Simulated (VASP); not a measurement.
# LaSi3Rh with and without spin-orbit coupling, part 2 of 4

What does spin-orbit coupling change in LaSi3Rh, and what does it cost? All runs use LDA. Left out of this account: 1 further run (fields: a reference on another mesh). The start is a computed cell from the Materials Project.

VASP 6.6.1, plane waves and PAW; the level of theory is named at each step.

So far. Step 2 (Bands along the symmetry lines (LDA)): There is no gap at this level.

## 3. Bands along the symmetry lines (LDA + SOC)

This step: LDA, spin-orbit coupling; plane waves and PAW (La, Si, Rh_pv) (VASP 6.6.1).

Levels along the symmetry lines show where the bands peak and cross; KPOINTS_OPT computes them in the converged potential. Spin-orbit coupling needs spinors and the noncollinear program, where each band holds one electron.

INCAR

```
SYSTEM = LaSi3Rh
PREC = Accurate
ENCUT = 400
EDIFF = 1E-06
NELM = 100
ISMEAR = -1
SIGMA = 0.05
LREAL = .FALSE.
ALGO = Normal
GGA = CA
LNONCOLLINEAR = .TRUE.
MAGMOM = 0 0 0 0 0 0 0 0 0 0 0 0 0 0 0
NBANDS = 50
GGA_COMPAT = .FALSE.
LASPH = .TRUE.
LSORBIT = .TRUE.
LMAXMIX = 6
LORBIT = 11
LWAVE = .FALSE.
LCHARG = .FALSE.
KPAR = 4
```

POSCAR

```
LaSi3Rh
1.0
    0.0000000000     -4.2697357800      0.0000000000
   -4.2697357800      0.0000000000      0.0000000000
    2.1348678900     -2.1348678900     -4.9346317700
La Si Rh
1 3 1
Direct
    0.9994988900      0.0005011100      0.0010022200
    0.4119316800      0.5880683200      0.1761366400
    0.2620189200      0.2379810800      0.4759621600
    0.7620189200      0.7379810800      0.4759621600
    0.6545305800      0.3454694200      0.6909388400
```

KPOINTS

```
Automatic mesh
0
Gamma
7 7 7
0 0 0
```

KPOINTS_OPT

```
Line mode
16
Line-mode
Reciprocal
  0.00000000   0.00000000   0.00000000 GAMMA
  0.50000000  -0.50000000   0.50000000 X

  0.50000000  -0.50000000   0.50000000 X
  0.59358420  -0.40641580   0.50000000 Y

  0.59358420  -0.40641580   0.50000000 Y
  0.59358420   0.00000000   0.29679210 S

  0.59358420   0.00000000   0.29679210 S
  0.00000000   0.00000000   0.00000000 GAMMA

  0.00000000   0.00000000   0.00000000 GAMMA
  0.00000000   0.00000000  -0.50000000 Z

  0.00000000   0.00000000  -0.50000000 Z
  0.40641580   0.00000000  -0.29679210 S1

  0.40641580   0.00000000  -0.29679210 S1
  0.50000000   0.00000000   0.00000000 N

  0.50000000   0.00000000   0.00000000 N
  0.50000000  -0.50000000   0.25000000 P

  0.50000000  -0.50000000   0.25000000 P
  0.40641580  -0.40641580  -0.09358420 Y1

  0.40641580  -0.40641580  -0.09358420 Y1
  0.00000000   0.00000000  -0.50000000 Z

  0.50000000  -0.50000000   0.50000000 X
  0.50000000  -0.50000000   0.25000000 P
```

The projector-augmented-wave data sets are La, Si and Rh_pv (LDA family, release 64).

Command:

```console
$ mpirun -np 4 vasp_ncl
```

What it wrote:

```text
[... set-up lines as in an earlier step ...]
 entering main loop
       N       E                     dE             d eps       ncg     rms          rms(c)
DAV:   1     0.371146073503E+03    0.37115E+03   -0.13727E+04  7832   0.163E+03
DAV:   2     0.340391167642E+02   -0.33711E+03   -0.31350E+03  7904   0.392E+02
DAV:   3    -0.292835879816E+02   -0.63323E+02   -0.58713E+02  9842   0.159E+02
DAV:   4    -0.374130927063E+02   -0.81295E+01   -0.76648E+01 12446   0.601E+01
DAV:   5    -0.379519442342E+02   -0.53885E+00   -0.52987E+00 13196   0.148E+01    0.129E+01
DAV:   6    -0.377496215425E+02    0.20232E+00   -0.14360E+01 10120   0.255E+01    0.598E+00
DAV:   7    -0.371209565958E+02    0.62866E+00   -0.50909E+00 10848   0.195E+01    0.417E+00
DAV:   8    -0.371489299297E+02   -0.27973E-01   -0.10434E+00 11480   0.596E+00    0.170E+00
DAV:   9    -0.370980510712E+02    0.50879E-01   -0.24303E-01 11120   0.394E+00    0.522E-01
DAV:  10    -0.370994325997E+02   -0.13815E-02   -0.34242E-02 12416   0.118E+00    0.276E-01
DAV:  11    -0.370989625798E+02    0.47002E-03   -0.19205E-03 11792   0.372E-01    0.123E-01
DAV:  12    -0.370988861589E+02    0.76421E-04   -0.90773E-04 10952   0.217E-01    0.404E-02
DAV:  13    -0.370988898963E+02   -0.37374E-05   -0.12375E-04 12424   0.107E-01    0.150E-02
DAV:  14    -0.370988897130E+02    0.18331E-06   -0.11962E-05 11296   0.238E-02    0.573E-03
DAV:  15    -0.370988896000E+02    0.11297E-06   -0.11599E-06  6624   0.918E-03
   1 F= -.37098890E+02 E0= -.37090995E+02  d E =-.157898E-01  mag=    -0.0000    -0.0000     0.0000
 Start KPOINTS_OPT (optional k-point list driver)
k-point batch [1-70\176]
       N       E                     dE             ncg
DAV:   1     0.163254414309E+05   -0.30511E+05     8074
DAV:   2    -0.724128955550E+04   -0.23567E+05     7866
DAV:   3    -0.117491188468E+05   -0.45078E+04     9800
DAV:   4    -0.123154517690E+05   -0.56633E+03    12314
DAV:   5    -0.123499865869E+05   -0.34535E+02    13130
DAV:   6    -0.123526177067E+05   -0.26311E+01    12254
DAV:   7    -0.123528560214E+05   -0.23831E+00    12832
DAV:   8    -0.123528860068E+05   -0.29985E-01    11832
DAV:   9    -0.123528889753E+05   -0.29685E-02    12760
DAV:  10    -0.123528893693E+05   -0.39392E-03    11704
DAV:  11    -0.123528894046E+05   -0.35302E-04     8656
DAV:  12    -0.123528894098E+05   -0.52390E-05     7408
DAV:  13    -0.123528894105E+05   -0.66405E-06     6152
[...]
k-point batch [141-176\176]
       N       E                     dE             ncg
DAV:   1     0.415239355878E+05   -0.25625E+05     4128
DAV:   2     0.295659560313E+05   -0.11958E+05     4038
DAV:   3     0.271958063949E+05   -0.23701E+04     5098
DAV:   4     0.268886068425E+05   -0.30720E+03     6192
DAV:   5     0.268679204509E+05   -0.20686E+02     6858
DAV:   6     0.268664533505E+05   -0.14671E+01     6064
DAV:   7     0.268663090541E+05   -0.14430E+00     6776
DAV:   8     0.268662942619E+05   -0.14792E-01     5960
DAV:   9     0.268662925853E+05   -0.16767E-02     6760
DAV:  10     0.268662923932E+05   -0.19208E-03     5928
DAV:  11     0.268662923727E+05   -0.20491E-04     4712
DAV:  12     0.268662923705E+05   -0.21619E-05     3840
DAV:  13     0.268662923702E+05   -0.28322E-06     3128
```

Elapsed: 4.2 min, on 4 MPI ranks of Intel Xeon 6975P-C (Granite Rapids), shared host; peak memory 2.7 GiB.

From OUTCAR (step 3):

```text
The static configuration has the point symmetry C_4v.

 Found     70 irreducible k-points:

   k-points           NKPTS =     70   k-points in BZ     NKDIM =     70   number of bands    NBANDS=     50

   NELECT =      38.0000    total number of electrons

 E-fermi :   9.6238

 k-point     1 :       0.0000    0.0000    0.0000
  band No.  band energies     occupation
    ...
     32       7.0663      1.00000
     33       7.8949      1.00000
     34       7.8949      1.00000
     35       7.9956      1.00000
     36       7.9956      1.00000
     37       9.8376      0.01370
     38       9.8376      0.01370
     39       9.9745      0.00090
     40       9.9745      0.00090
     41      10.8840      0.00000
    ...

 k-point     2 :       0.1429    0.0000    0.0000
  band No.  band energies     occupation
    ...
     36       8.2374      1.00000
     37       9.1412      0.99994
     38       9.1445      0.99993
     39       9.4593      0.96408
     40       9.4801      0.94655
     41      10.8944      0.00000
     42      10.9576      0.00000
     43      11.3098      0.00000
     44      11.3227      0.00000
     45      11.7092      0.00000
    ...

  Total       -2.7172178     -2.7172178     -3.2111528      0.0000000      0.0000000      0.0000000
  in kB      -48.3925246    -48.3925246    -57.1893023      0.0000000      0.0000000      0.0000000
  external PRESSURE =     -51.3247838 kB  Pullay stress =       0.0000000 kB

 POSITION                                       TOTAL-FORCE (eV/Angst)
 -----------------------------------------------------------------------------------
     -0.00000     -4.26974     -0.00495         0.000000     -0.000000     -0.090839
     -2.13487     -2.13487     -0.86917        -0.000000      0.000000      0.158403
      0.00000     -2.13487     -2.34870         0.000000      0.000000     -0.046450
     -2.13487     -4.26974     -2.34870        -0.000000     -0.000000     -0.046450
      0.00000     -4.26974     -3.40953         0.000000     -0.000000      0.025334
 -----------------------------------------------------------------------------------
    total drift:                               -0.000013      0.000013     -0.000251

  FREE ENERGIE OF THE ION-ELECTRON SYSTEM (eV)
  ---------------------------------------------------
  free  energy   TOTEN  =       -37.0988896000 eV

  energy  without entropy=      -37.0830997740  energy(sigma->0) =      -37.09099469

 Spin-Orbit-Coupling matrix elements
 Ion:    1  E_soc:     -0.6095201
 Ion:    2  E_soc:     -0.0006009
 Ion:    3  E_soc:     -0.0005499
 Ion:    4  E_soc:     -0.0005499
 Ion:    5  E_soc:     -0.3050190

 total charge
# of ion       s       p       d       f       tot
--------------------------------------------------
    1        2.027   5.636   0.767   0.181   8.612
    2        0.786   0.864   0.000   0.000   1.650
    3        0.789   0.826   0.000   0.000   1.616
    4        0.789   0.826   0.000   0.000   1.616
    5        0.426   6.369   7.296   0.000  14.090
--------------------------------------------------
tot          4.817  14.521   8.063   0.181  27.583

 magnetization (x)
# of ion       s       p       d       f       tot
--------------------------------------------------
    1        0.000   0.000  -0.000   0.000  -0.000
    2        0.000   0.000   0.000   0.000   0.000
    3       -0.000   0.000   0.000   0.000  -0.000
    4        0.000   0.000   0.000   0.000   0.000
    5        0.000   0.000   0.000   0.000   0.000
--------------------------------------------------
tot         -0.000   0.000  -0.000   0.000   0.000

 magnetization (y)
# of ion       s       p       d       f       tot
--------------------------------------------------
    1        0.000   0.000   0.000   0.000   0.000
    2        0.000  -0.000   0.000   0.000  -0.000
    3        0.000   0.000   0.000   0.000   0.000
    4        0.000  -0.000   0.000   0.000  -0.000
    5       -0.000   0.000   0.000   0.000   0.000
--------------------------------------------------
tot          0.000   0.000   0.000   0.000   0.000

 magnetization (z)
# of ion       s       p       d       f       tot
--------------------------------------------------
    1       -0.000   0.000   0.000  -0.000  -0.000
    2       -0.000  -0.000   0.000   0.000  -0.000
    3        0.000   0.000   0.000   0.000   0.000
    4        0.000   0.000   0.000   0.000   0.000
    5        0.000   0.000   0.000   0.000   0.000
--------------------------------------------------
tot          0.000   0.000   0.000  -0.000   0.000

[... 6 parts as in an earlier step ...]

[... 6 further parts left out ...]
```

Numbers from this step:

- SCF cycles: 15
- bands: 50
- irreducible k-points: 70
- free energy (TOTEN): -37.10 eV
- energy at zero smearing: -37.09 eV

On-site spin-orbit energy by atom:

| atom | on-site spin-orbit energy (eV) |
| --- | --- |
| La1 | -0.610 |
| Si2 | -0.001 |
| Si3 | -0.001 |
| Si4 | -0.001 |
| Rh5 | -0.305 |

The electronic bands at the labelled points (eV, zero at the Fermi level; # counts the bands kept):

| point | #21 | #22 | #23 | #24 | #25 | #26 | #27 | #28 |
| --- | --- | --- | --- | --- | --- | --- | --- | --- |
| Γ | -1.63 | -1.63 | 0.21 | 0.21 | 0.35 | 0.35 | 1.26 | 1.26 |
| 0.47 of the way | -1.38 | -1.36 | -1.02 | -0.95 | 0.31 | 0.31 | 1.60 | 1.70 |
| X | -2.08 | -2.08 | -1.75 | -1.75 | 1.85 | 1.85 | 1.94 | 1.94 |
| 0.47 of the way | -2.13 | -2.03 | -1.74 | -1.63 | 1.79 | 1.81 | 1.95 | 1.95 |
| Y | -2.08 | -1.99 | -1.56 | -1.41 | 1.63 | 1.66 | 1.95 | 1.96 |
| 0.47 of the way | -1.16 | -1.06 | -0.99 | -0.98 | 0.97 | 0.99 | 1.62 | 1.64 |
| S | -1.21 | -1.21 | -0.32 | -0.25 | 0.58 | 0.63 | 1.67 | 1.73 |
| 0.47 of the way | -1.44 | -1.40 | -1.13 | -1.04 | -0.93 | -0.86 | 1.64 | 1.72 |
| Γ | -1.63 | -1.63 | 0.21 | 0.21 | 0.35 | 0.35 | 1.26 | 1.26 |
| 0.53 of the way | -0.99 | -0.99 | 0.70 | 0.70 | 0.86 | 0.86 | 0.88 | 0.88 |
| Z | -0.19 | -0.19 | 0.77 | 0.77 | 0.84 | 0.84 | 1.43 | 1.43 |
| 0.53 of the way | -0.02 | 0.04 | 0.57 | 0.64 | 1.18 | 1.19 | 1.28 | 1.31 |
| S1 | -1.21 | -1.21 | -0.32 | -0.25 | 0.58 | 0.63 | 1.67 | 1.73 |
| 0.53 of the way | -1.38 | -1.35 | -0.45 | -0.42 | 0.20 | 0.25 | 1.58 | 1.61 |
| N | -1.29 | -1.29 | -0.48 | -0.48 | 0.04 | 0.04 | 1.47 | 1.47 |
| 0.53 of the way | -1.75 | -1.65 | -1.05 | -0.99 | 1.08 | 1.08 | 1.70 | 1.77 |
| P | -2.36 | -2.36 | -1.83 | -1.83 | 1.35 | 1.35 | 1.99 | 1.99 |
| 0.47 of the way | -2.21 | -2.18 | -1.72 | -1.66 | 1.55 | 1.55 | 1.94 | 1.97 |
| Y1 | -2.08 | -1.99 | -1.56 | -1.41 | 1.63 | 1.66 | 1.95 | 1.96 |
| 0.47 of the way | -0.37 | -0.37 | 0.00 | 0.02 | 0.24 | 0.25 | 0.79 | 0.80 |
| Z | -0.19 | -0.19 | 0.77 | 0.77 | 0.84 | 0.84 | 1.43 | 1.43 |
| jump to X | -2.08 | -2.08 | -1.75 | -1.75 | 1.85 | 1.85 | 1.94 | 1.94 |
| 0.53 of the way | -2.17 | -2.17 | -1.79 | -1.79 | 1.57 | 1.57 | 1.96 | 1.96 |
| P | -2.36 | -2.36 | -1.83 | -1.83 | 1.35 | 1.35 | 1.99 | 1.99 |

Of the projections kept (La, Si, Rh), the largest for each band there; the rest of the weight can lie on other orbitals:

| point | #21 | #22 | #23 | #24 | #25 | #26 | #27 | #28 |
| --- | --- | --- | --- | --- | --- | --- | --- | --- |
| Γ | Rh 0.77 | Rh 0.77 | Si 0.49 | Si 0.49 | Si 0.46 | Si 0.46 | Si 0.54 | Si 0.54 |
| X | Rh 0.50 | Rh 0.50 | Rh 0.78 | Rh 0.78 | La 0.82 | La 0.82 | La 0.95 | La 0.95 |
| Y | Rh 0.80 | Rh 0.79 | Rh 0.64 | Rh 0.62 | La 0.80 | La 0.79 | La 0.92 | La 0.91 |
| S | Si 0.54 | Si 0.49 | Rh 0.46 | Rh 0.47 | Rh 0.49 | Rh 0.50 | La 0.73 | La 0.70 |
| Γ | Rh 0.77 | Rh 0.77 | Si 0.49 | Si 0.49 | Si 0.46 | Si 0.46 | Si 0.54 | Si 0.54 |
| Z | Si 0.54 | Si 0.54 | La 0.73 | La 0.73 | La 0.73 | La 0.73 | La 0.68 | La 0.68 |

Force by atom:

| atom | x (eV/Å) | y (eV/Å) | z (eV/Å) | size |
| --- | --- | --- | --- | --- |
| La1 | 0.000 | 0.000 | -0.091 | 0.091 |
| Si2 | 0.000 | 0.000 | 0.158 | 0.158 |
| Si3 | 0.000 | 0.000 | -0.046 | 0.046 |
| Si4 | 0.000 | 0.000 | -0.046 | 0.046 |
| Rh5 | 0.000 | 0.000 | 0.025 | 0.025 |

There is no gap at this level. Without the coupling there was no gap either. The run took 6.1 times the core time, with 50 spinor bands against 34.

Of the bands kept, 6 cross the Fermi level on this path (spinor bands, one electron each).

(Continued in part 3 of 4.)

[Lines on the potential files, build, host, timing and source positions are cut from VASP's logs without a mark.]

[Logs are printed without paths, hosts, clocks, repeated set-up lines and the standing remarks that a program may print on its own settings, such as how far it seeks lower states.]

[Hosts, paths, dates, database ids (printed as entryN), source tags and the programs' standing remarks are cut or masked in the printed files.]

[A measured line is paired with the nearest computed mode of its activity, which favours agreement.]

[In band tables of VASP the shares of atoms and orbitals are scaled to a sum of 1 inside the atoms' spheres.]
